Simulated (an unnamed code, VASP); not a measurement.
## Cross-check of SiNi2O4 between VASP and the unnamed code

Wanted: the spread between two codes on one cell, functional and k mesh. Of the first pair: The cell is taken from a series of runs on this material, whose earlier steps may have relaxed, scaled, displaced or heated it; both programs get it as it stands.

Method: plane waves, with VASP 6.6.1 beside it; PBE with D3(BJ), BLYP with D3(BJ) and PBEsol, DFT+U, in the unnamed code.

### Step 1. The starting structure

Symmetry: Fd-3m, No. 227, cubic system. Conventional cell: a = 8.086 Å, b = 8.086 Å, c = 8.086 Å, α = 90.00°, β = 90.00°, γ = 90.00°. Si has 4 O at 1.65 Å nearest. Ni has 6 O at 2.08 Å nearest. O has 1 Si at 1.65 Å and 3 Ni at 2.08 Å nearest. Farther neighbours and most contacts between anions are not listed.

Coordinates:

```cif
data_structure
_symmetry_space_group_name_H-M 'P 1'
_symmetry_Int_Tables_number 1
_cell_length_a 5.7177
_cell_length_b 5.7177
_cell_length_c 5.7177
_cell_angle_alpha 60.000
_cell_angle_beta 60.000
_cell_angle_gamma 60.000
_cell_volume 132.17
loop_
_atom_site_label
_atom_site_type_symbol
_atom_site_fract_x
_atom_site_fract_y
_atom_site_fract_z
_atom_site_occupancy
Si1 Si 0.00000 0.00000 0.00000 1
Si2 Si 0.25000 0.25000 0.25000 1
Ni3 Ni 0.62500 0.62500 0.62500 1
Ni4 Ni 0.12500 0.62500 0.62500 1
Ni5 Ni 0.62500 0.62500 0.12500 1
Ni6 Ni 0.62500 0.12500 0.62500 1
O7 O 0.36750 0.36750 0.36750 1
O8 O 0.35250 0.88250 0.88250 1
O9 O 0.36750 0.36750 0.89750 1
O10 O 0.88250 0.35250 0.88250 1
O11 O 0.89750 0.36750 0.36750 1
O12 O 0.88250 0.88250 0.88250 1
O13 O 0.36750 0.89750 0.36750 1
O14 O 0.88250 0.88250 0.35250 1
```

### Step 2. The unnamed code: relaxation of cell and atoms, PBE with D3(BJ)

The unnamed code runs on its default PAW (the set named soft_2) files.

The relaxed volume is the usual yardstick between codes: in a stiff, nearly cubic crystal its relative difference is about their pressure difference at one cell divided by the bulk modulus.

input.yaml

```yaml
crystal:
  lattice:
    - [0.0, 4.043, 4.043]
    - [4.043, 0.0, 4.043]
    - [4.043, 4.043, 0.0]
  atoms:
    - { symbol: Si, position: [0.0, 0.0, 0.0] }
    - { symbol: Si, position: [0.25, 0.25, 0.25] }
    - { symbol: Ni, position: [0.625, 0.625, 0.625], spin: 2.0 }
    - { symbol: Ni, position: [0.125, 0.625, 0.625], spin: 2.0 }
    - { symbol: Ni, position: [0.625, 0.625, 0.125], spin: 2.0 }
    - { symbol: Ni, position: [0.625, 0.125, 0.625], spin: 2.0 }
    - { symbol: O, position: [0.3675, 0.3675, 0.3675] }
    - { symbol: O, position: [0.3525, 0.8825, 0.8825] }
    - { symbol: O, position: [0.3675, 0.3675, 0.8975] }
    - { symbol: O, position: [0.8825, 0.3525, 0.8825] }
    - { symbol: O, position: [0.8975, 0.3675, 0.3675] }
    - { symbol: O, position: [0.8825, 0.8825, 0.8825] }
    - { symbol: O, position: [0.3675, 0.8975, 0.3675] }
    - { symbol: O, position: [0.8825, 0.8825, 0.3525] }
kpoints:
  mp_grid: { grid: [4, 4, 4] }
hamiltonian:
  xc: pbe
  dispersion: d3bj
scf:
  occupations: { method: gaussian, width: 0.02 }
output:
  forces: true
  stress: true
  eigenvalues: true
  populations: true
  write_density: true
  write_potential: true
  elf: true
  volumetric_format: npy
magnetization:
  spin_polarized: true
relax:
  adjacent_minimum: "off"
  f_tol: 0.005
  max_steps: 60
  cell: { stress_tol: 0.03 }
```

On the command line:

```
$ dft run input.yaml --threads 4 --pin off --max-ram 16384MiB --backend cpu --events-out ev --progress --plain --runs-dir out
```

Numbers of over 12 decimals in the logs are rounded to 6 here.

The log of the run:

```text
Engine: dft, aarch64-unknown-linux-gnu
Pseudopotentials: kind: paw
Pseudopotential: Si, paw, valence charge 4, recommended cutoff 420 eV (normal), Si.paw
Pseudopotential: Ni, paw, valence charge 18, recommended cutoff 420 eV (normal), Ni.paw
Pseudopotential: O, paw, valence charge 6, recommended cutoff 420 eV (normal), O.paw
Functional definition: PBE
  parameter kappa = 0.804
  parameter beta = 0.066725
  exchange = pbe_x(kappa = kappa, mu = beta*pi^2/3)
  correlation = pbe_c(beta = beta)
Crystal: 14 atoms, lattice volume = 132.173 Å³
Basis set: ecut = 420 eV, 2637 PW (Γ), exchange–correlation on 80×80×80 points (8 copies of the dense FFT grid, shifted against one another)
Bands: 82, of which v1, the nominal top of the filled ones, is band 64 counted from 1 (63 counted from 0)
Symmetry: 48 space group operations
Space group: Fd-3m (ITA 227), of the structure as read, at distance tolerance 5.1e-5 Å
Magnetic group: BNS 227.128 (UNI 1630), of the structure as read, at distance tolerance 5.1e-5 Å
k-points: 8 of 64
Non-local potential: Si, projectors of the file, l = 0: 2, l = 1: 2, l = 2: 2
Non-local potential: Ni, projectors of the file, l = 0: 3, l = 1: 2, l = 2: 3, l = 3: 1
Non-local potential: O, projectors of the file, l = 0: 2, l = 1: 2, l = 2: 1
PAW form: soft (Blöchl's): semilocal exchange-correlation on the pseudo side does not see the compensation charge
PAW one-centre angular grid: Si, 110 points (default); XC on 64 Gauss nodes
PAW one-centre angular grid: Ni, 590 points (default); XC on 64 Gauss nodes
PAW one-centre angular grid: O, 110 points (default); XC on 64 Gauss nodes
Initial density: superposition of atomic densities (chi_scale 0.1, normalization cell, long waves kept (reshape's long-wave potential 0.25 eV rms))
Starting moments: Σ|m| = 8 μB on 4 of 14 sites
Initial wavefunctions: pseudopotential atomic-orbital guess
Functional: x = pbe(κ = 0.804, μ = 0.219515), c = pbe(β = 0.066725)
SCF iter   1: F=—  HF=-29176.015905 eV  |F-HF|=—  |Δ(HF+E_count)|=         —  Δρ=1.63e-1 (↑8.02e-2 ↓1.63e-1)  dr2=6.17e1  dr2_m=3.64e0  M=7.823 μB ∫|m|=7.846 μB  β_m=0.30  ethr=3.10e-3  ⟨swp⟩=6.0  Hψ=4756  notcnv=0  defer=22
Mixer restart at iter 1: flushing history
preconditioner: auto → Resta (q_TF=auto, 2.714 Å⁻¹)  ε∞=6.6  [insulator: Δε(μ)=0.108 eV  Ē_g=13.425 eV  σ=0.020 eV  W_gap=0.55  n_scr=58 (ndim 8)  ℏωp=31.6 eV  f_vac=0.000  D(μ)=3.35/eV (n_scr^D=14)  ε∞_Penn≈6.6]
spin=Collinear: Resta preconditioning applied to the charge; magnetization (m = ρ↑ − ρ↓) channel mixes plain (no charge-response kernel on spin).
SCF iter   2: F=—  HF=-29174.652587 eV  |F-HF|=—  |Δ(HF+E_count)|=    1.36e0  Δρ=6.26e-2 (↑3.59e-2 ↓6.26e-2)  dr2=1.02e1  dr2_m=1.01e0  M=8.000 μB ∫|m|=8.076 μB  β_m=0.36  ethr=3.10e-3  ⟨swp⟩=3.1  Hψ=2782  notcnv=0  defer=173
SCF iter   3: F=—  HF=-29174.482267 eV  |F-HF|=—  |Δ(HF+E_count)|=   1.70e-1  Δρ=3.68e-2 (↑1.94e-2 ↓3.68e-2)  dr2=3.87e0  dr2_m=3.25e-1  M=8.000 μB ∫|m|=8.116 μB  β_m=0.50  ethr=3.10e-3  ⟨swp⟩=2.8  Hψ=2273  notcnv=0  defer=166
SCF iter   4: F=—  HF=-29174.213693 eV  |F-HF|=—  |Δ(HF+E_count)|=   2.69e-1  Δρ=8.80e-3 (↑6.17e-3 ↓8.80e-3)  dr2=1.71e-1  dr2_m=5.36e-3  M=8.000 μB ∫|m|=8.194 μB  β_m=0.66  ethr=3.02e-3  ⟨swp⟩=2.5  Hψ=1927  notcnv=0  defer=170
SCF iter   5: F=—  HF=-29174.308543 eV  |F-HF|=—  |Δ(HF+E_count)|=         —  Δρ=8.69e-3 (↑3.31e-3 ↓8.69e-3)  dr2=9.97e-2  dr2_m=1.24e-2  M=8.000 μB ∫|m|=8.208 μB  β_m=0.66  ethr=1.33e-4  ⟨swp⟩=2.4  Hψ=2030  notcnv=0  defer=171
Mixer restart at iter 5: flushing history
SCF iter   6: F=—  HF=-29174.328682 eV  |F-HF|=—  |Δ(HF+E_count)|=   2.01e-2  Δρ=3.17e-3 (↑3.17e-3 ↓1.97e-3)  dr2=1.91e-2  dr2_m=8.04e-4  M=8.000 μB ∫|m|=8.206 μB  β_m=0.62  ethr=7.79e-5  ⟨swp⟩=2.5  Hψ=2439  notcnv=0  defer=171
SCF iter   7: F=—  HF=-29174.320980 eV  |F-HF|=—  |Δ(HF+E_count)|=   7.70e-3  Δρ=3.24e-3 (↑1.38e-3 ↓3.24e-3)  dr2=1.65e-2  dr2_m=1.54e-3  M=8.000 μB ∫|m|=8.208 μB  β_m=0.63  ethr=1.49e-5  ⟨swp⟩=2.5  Hψ=2715  notcnv=0  defer=168
SCF iter   8: F=—  HF=-29174.320556 eV  |F-HF|=—  |Δ(HF+E_count)|=   4.24e-4  Δρ=5.59e-4 (↑3.41e-4 ↓5.59e-4)  dr2=8.63e-4  dr2_m=4.67e-5  M=8.000 μB ∫|m|=8.207 μB  β_m=0.82  ethr=1.29e-5  ⟨swp⟩=2.0  Hψ=1698  notcnv=0  defer=168
SCF iter   9: F=—  HF=-29174.320925 eV  |F-HF|=—  |Δ(HF+E_count)|=   3.69e-4  Δρ=1.60e-4 (↑1.50e-4 ↓1.60e-4)  dr2=9.98e-5  dr2_m=5.30e-6  M=8.000 μB ∫|m|=8.207 μB  β_m=0.89  ethr=6.74e-7  ⟨swp⟩=2.1  Hψ=1859  notcnv=0  defer=168
SCF iter  10: F=—  HF=-29174.321011 eV  |F-HF|=—  |Δ(HF+E_count)|=   8.59e-5  Δρ=4.98e-5 (↑3.82e-5 ↓4.98e-5)  dr2=7.17e-6  dr2_m=2.59e-7  M=8.000 μB ∫|m|=8.207 μB  β_m=0.81  ethr=7.79e-8  ⟨swp⟩=2.0  Hψ=1922  notcnv=0  defer=168
[...]
dispersion: the relaxed geometry stands within reach of a switch of an atom's C6, across which e_disp changes (each atom's share, over what another start of this relaxation can change, counted as every distance, since the cell relaxes too: site 2 (Ni), some 0.09 eV, crossed with farther neighbours; site 3 (Ni), some 0.09 eV, crossed with farther neighbours; site 4 (Ni), some 0.09 eV, crossed with farther neighbours; site 5 (Ni), some 0.09 eV, crossed with farther neighbours; some 0.36 eV in sum): a start on the other side of the switch can end at another minimum, lower or higher, and the walk did not compare the two: [rest of the remark cut]
SCF converged after 7 iterations
Magnetization: 8.0000 μB (68.0000 up, 60.0000 down)
Absolute magnetization: 8.1968 μB (∫|ρ↑−ρ↓|, with the PAW one-centre terms)
Spin contamination: 0.0091 ħ² per cell (⟨S²⟩ above its minimum at these occupations)
Per-site moments (μB) at R_I (Å): [(0.012671, 0.686981), (0.012671, 0.686981), (1.570885, 0.853820), (1.570885, 0.853820), (1.570885, 0.853820), (1.570885, 0.853820), (0.160449, 0.686981), (0.160449, 0.686981), (0.160449, 0.686981), (0.160449, 0.686981), (0.160449, 0.686981), (0.160449, 0.686981), (0.160449, 0.686981), (0.160449, 0.686981)]
Free energy (F): -29174.386747 eV
Harris-Foulkes:  -29174.386747 eV  (|F-HF|=2.18e-11)
Internal energy: -29174.386747 eV  (E = F + TS)
E sigma→0 (E₀):  -29174.386747 eV
Fermi energy:    11.628326 eV
--- Per-component energies (eV) ---
  E_band       = -1504.809578
  E_kinetic    = 2608.328920
  E_local      = -20931.957866  (includes V_loc(G=0)·N_el)
  E_nonlocal   = 3007.125343
  E_hartree    = 8751.247408
  E_xc         = -1032.800389
  E_vxc        = -1275.235293  (∫ρ·V_xc dr)
  E_paw        = -8826.801903  (= ΣΔE_a)
  E_vpaw       = -2415.587819  (= ΣTr[D̂ρ^β])
  E_aug_tail   = 0.022369  (compensation charges beyond the density's cutoff)
  E_ewald      = -12746.319398
  E_disp       = -3.231230  (pairwise vdW)
  E_smearing   = -0.000000  (= −TS)
  E_closure    = 0.000000  (closes the sum)
  Σ components = -29174.386747   (vs F -29174.386747, Δ=0.00e0)
--- Forces (eV/Å), atoms counted from 1 ---
  atom   1  Si    -0.00000000     0.00000000     0.00000000
  atom   2  Si     0.00000000    -0.00000000    -0.00000000
  atom   3  Ni    -0.00000000     0.00000000     0.00000000
  atom   4  Ni    -0.00000000     0.00000000     0.00000000
  atom   5  Ni    -0.00000000     0.00000000     0.00000000
  atom   6  Ni    -0.00000000     0.00000000     0.00000000
  atom   7  O      0.00029121     0.00029121     0.00029121
  atom   8  O     -0.00029121     0.00029121     0.00029121
  atom   9  O     -0.00029121    -0.00029121     0.00029121
  atom  10  O      0.00029121    -0.00029121     0.00029121
  atom  11  O      0.00029121    -0.00029121    -0.00029121
  atom  12  O     -0.00029121    -0.00029121    -0.00029121
  atom  13  O     -0.00029121     0.00029121    -0.00029121
  atom  14  O      0.00029121     0.00029121    -0.00029121
  max |Σ_I F_I| component: 3.24e-17 eV/Å
--- Stress (GPa, compression-positive) ---
       -0.003884      -0.000000      -0.000000
       -0.000000      -0.003884      -0.000000
       -0.000000      -0.000000      -0.003884
  P = ⅓ Tr σ = -0.0039 GPa (-0.039 kbar)
--- Band table (eV; the first three rows and the last of 16) ---
  k-point 0 ↑: bands = [... 60 lower, 10.5664, 10.5664, 10.6894, 10.6894, 10.6894, 11.1138, 11.1138, 11.1138, ... 14 higher]
  k-point 1 ↑: bands = [... 60 lower, 10.3349, 10.4880, 10.4880, 10.5889, 10.5889, 10.8530, 10.8530, 10.9748, ... 14 higher]
  k-point 2 ↑: bands = [... 60 lower, 9.9645, 10.2535, 10.2535, 10.5154, 10.5154, 10.7094, 10.7094, 10.8213, ... 14 higher]
  k-point 7 ↓: bands = [... 60 lower, 12.3566, 12.3566, 12.4561, 12.4561, 12.8331, 12.8331, 12.8398, 12.8398, ... 14 higher]
--- Relaxed structure (4 steps of the walk, 4 accepted, 1 SCFs on fresh bases) ---
  F+E_penalty+E_count = -29174.38674681 eV   max|allowed force component| = 2.912e-4 eV/Å   (the final SCF, on the basis selected at the relaxed cell)
  cell:  # Å, volume = 131.9114 Å³
    - [0, 4.040335, 4.040335]
    - [4.040335, 0, 4.040335]
    - [4.040335, 4.040335, 0]
  atoms:
    - { symbol: Si, position: [1.0583048307449245e-19, 0, 0] }
    - { symbol: Si, position: [0.25, 0.25, 0.25] }
    - { symbol: Ni, position: [0.625000, 0.625000, 0.625000] }
    - { symbol: Ni, position: [0.125, 0.625000, 0.625000] }
    - { symbol: Ni, position: [0.625000, 0.625000, 0.125] }
    - { symbol: Ni, position: [0.625000, 0.125, 0.625000] }
    - { symbol: O, position: [0.368991, 0.368991, 0.368991] }
    - { symbol: O, position: [0.356972, 0.881009, 0.881009] }
    - { symbol: O, position: [0.368991, 0.368991, 0.893028] }
    - { symbol: O, position: [0.881009, 0.356972, 0.881009] }
    - { symbol: O, position: [0.893028, 0.368991, 0.368991] }
    - { symbol: O, position: [0.881009, 0.881009, 0.881009] }
    - { symbol: O, position: [0.368991, 0.893028, 0.368991] }
    - { symbol: O, position: [0.881009, 0.881009, 0.356972] }
--- Löwdin populations: 14 sites ---
  site symbol       q [e]    m [muB]
     0     Si      2.3789     0.0297
     1     Si      2.3789     0.0297
     2     Ni     16.8670     1.5367
     3     Ni     16.8670     1.5367
     4     Ni     16.8670     1.5367
     5     Ni     16.8670     1.5367
     6      O      6.8656     0.2238
     7      O      6.8656     0.2238
     8      O      6.8656     0.2238
     9      O      6.8656     0.2238
    10      O      6.8656     0.2238
    11      O      6.8656     0.2238
    12      O      6.8656     0.2238
    13      O      6.8656     0.2238
  spilling = 0.006638 (of n_electrons = 128.000000)
```

Wall time 26 s (4 threads of Arm Neoverse V1, shared host); peak memory 0.67 GiB.

The column dr2 measures how far the density is from self-consistency, as an energy; F and HF (Harris–Foulkes) agree once it is small.

[end of part 1 of 3]

[Lines on the potential files, build, host, timing and source positions are cut from VASP's logs without a mark.]

[Logs are printed without paths, hosts, clocks, repeated set-up lines and the standing remarks that a program may print on its own settings, such as how far it seeks lower states.]

[Hosts, paths, dates, database ids (printed as entryN), source tags and the programs' standing remarks are cut or masked in the printed files.]

[VASP runs that did not converge can be left out without a line of their own.]
